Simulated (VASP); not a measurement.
A run of VASP 6.6.1:

Contents of INCAR:

```
SYSTEM = CrAgO2
PREC = Accurate ; ENCUT = 520
EDIFF = 1E-6 ; ISMEAR = 0
SIGMA = 0.05 ; LREAL = .FALSE.
LASPH = .TRUE. ; NELM = 120
ALGO = Fast ; ISIF = 2
LWAVE = .FALSE. ; LCHARG = .FALSE.
ISPIN = 2 ; MAGMOM = 3 0 0 0
LORBIT = 11 ; LMAXMIX = 4
LDAU = .TRUE. ; LDAUTYPE = 2
LDAUL = 2 2 -1 ; LDAUU = 4 4 0
LDAUJ = 0 0 0 ; LDAUPRINT = 1
GGA = PE ; NBANDS = 30
```

KPOINTS

```
Automatic mesh
0
G
  7 7 7
  0 0 0
```

The input POSCAR:

```
CrAgO2
1.0
    1.4925004200      0.8616955200      6.1699979900
   -1.4925004200      0.8616955200      6.1699979900
    0.0000000000     -1.7233910300      6.1699979900
Cr Ag O
1 1 2
Direct
    0.5000000000      0.5000000000      0.5000000000
    0.0000000000      0.0000000000      0.0000000000
    0.1119000000      0.1119000000      0.1119000000
    0.8881000000      0.8881000000      0.8881000000
```

Potentials or basis: VASP PAW PBE potentials, release 64 (Cr_pv, Ag, O).

The run is started by

```console
$ cat potpaw_PBE.64/Cr_pv/POTCAR potpaw_PBE.64/Ag/POTCAR potpaw_PBE.64/O/POTCAR > POTCAR
$ mpirun -np 1 vasp_std > vasp.out
```

Hardware: 1 thread of Intel(R) Xeon(R) Platinum 8488C (Sapphire Rapids), with other jobs on the host.

**Question.** How long does it take, and how much memory?

**Answer.** Run time: 5.4 min on 1 thread of Intel(R) Xeon(R) Platinum 8488C (Sapphire Rapids), on a shared host, peak memory 0.46 GiB. Counts: scf iterations 16, k points 44.
